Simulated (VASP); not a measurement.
Wanted: the native input for a VASP 6.6.1 run.

| Quantity | Value |
| --- | --- |
| Task | work function |
| Functional | PBE |
| Potentials or basis | VASP PAW PBE potentials, release 64 (Bi_d, Ga_d) |
| Cutoff | 520 eV |
| k mesh | 7 × 7 × 1 |
| Occupations | fermi-dirac, width 0.05 eV |
| Spin | no spin polarisation |
| Dipole correction | yes |
| Further INCAR settings | ALGO = Normal; EDIFF = 1e-07; EFIELD = -0.3 |

The structure of GaBi lies in POSCAR:

```
GaBi
1.0
    4.5009669468      0.0000000000      0.0000000000
   -2.2504834734      3.8979517175      0.0000000000
    0.0000000000      0.0000000000     23.2688042766
Bi Ga
3 3
Direct
    0.3333333333      0.6666666667      0.3223199573
    0.6666666667      0.3333333333      0.4802577730
    0.0000000000      0.0000000000      0.6381955888
    0.6666666667      0.3333333333      0.3618044112
    0.0000000000      0.0000000000      0.5197422270
    0.3333333333      0.6666666667      0.6776800427
```

One way to write it, as run:

INCAR

```
SYSTEM = GaBi
PREC     = Accurate       ! precision mode
ENCUT    = 520            ! plane-wave cutoff, eV
EDIFF    = 1E-7           ! SCF threshold, eV
ISMEAR   = -1             ! smearing method
SIGMA    = 0.05           ! smearing width, eV
LREAL    = .False.        ! projectors in reciprocal space
LASPH    = .True.         ! aspherical terms in the spheres
NELM     = 100            ! most SCF steps
ALGO     = Normal         ! electronic algorithm
ISIF     = 2              ! what is computed and relaxed
LWAVE    = .False.        ! write WAVECAR
LCHARG   = .False.        ! write CHGCAR
LDIPOL   = .True.       
IDIPOL   = 3            
DIPOL    = 0.5 0.5 0.500
GGA      = PE             ! functional
EFIELD   = -0.3         
LVHAR    = .True.       
LVACPOTAV= .True.
```

KPOINTS

```
regular mesh
0
Gamma
  7 7 1
  0 0 0
```

Potentials or basis: VASP PAW PBE potentials, release 64 (Bi_d, Ga_d).

Launch:

```console
$ cat potpaw_PBE.64/Bi_d/POTCAR potpaw_PBE.64/Ga_d/POTCAR > POTCAR
$ mpirun -np 1 vasp_std > vasp.out
```

It gave:

The largest force is 0.673 eV/Å and the band gap on the k mesh is none (metal or under the smearing width).

Caveat: spin-orbit coupling is left out, which moves the levels of the heavy elements.

Run time: 6.7 min on 1 thread of Intel(R) Xeon(R) Platinum 8375C CPU @ 2.90GHz (Ice Lake), on a shared host, peak memory 0.57 GiB.
